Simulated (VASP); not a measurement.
The cell holds one Fe (bcc) (110) slab, with vacuum along c, ions free to move until forces fall under 0.03 eV/Å, no reconstruction beyond this cell, dipole correction on.

Input:

```yaml
crystal:
  lattice:
    - [2.45408, 0.00000, 0.00000]
    - [-0.81803, 2.31373, 0.00000]
    - [0.00000, 0.00000, 24.82919]
  atoms:
    - { symbol: Fe, position: [0.50000, 0.50000, 0.33874], spin: 2.5 }
    - { symbol: Fe, position: [0.00000, 0.00000, 0.41896], spin: 2.5 }
    - { symbol: Fe, position: [0.50000, 0.50000, 0.50000], spin: 2.5 }
    - { symbol: Fe, position: [0.00000, 0.00000, 0.58104], spin: 2.5 }
    - { symbol: Fe, position: [0.50000, 0.50000, 0.66126], spin: 2.5 }
```

Level of theory: PBE GGA, VASP's PBE PAW potentials (set 64) (plane waves; VASP). Run with 400 eV cut-off, 12×12×1 Γ-centred mesh, first-order Methfessel-Paxton smearing of 0.10 eV, potentials Fe.

Slab and bulk use different k-meshes, so the surface energy is good to a few per cent at best.

| Quantity | Value |
|---|---|
| surface energy | 153 meV/Å^2 |
| work function | 4.75 eV |
| band gap (on the k-mesh) | none (metal, semimetal or under 0.01 eV) |
| cell moment | 12.02 μB |

Measured: work function 5.12 eV (computed value off by -0.37 eV), as given by Richard Tran et al., Surface Science (2019), arXiv:1902.07811.

The cell is a thin slab with vacuum, built from Fe (bcc): (110) face.
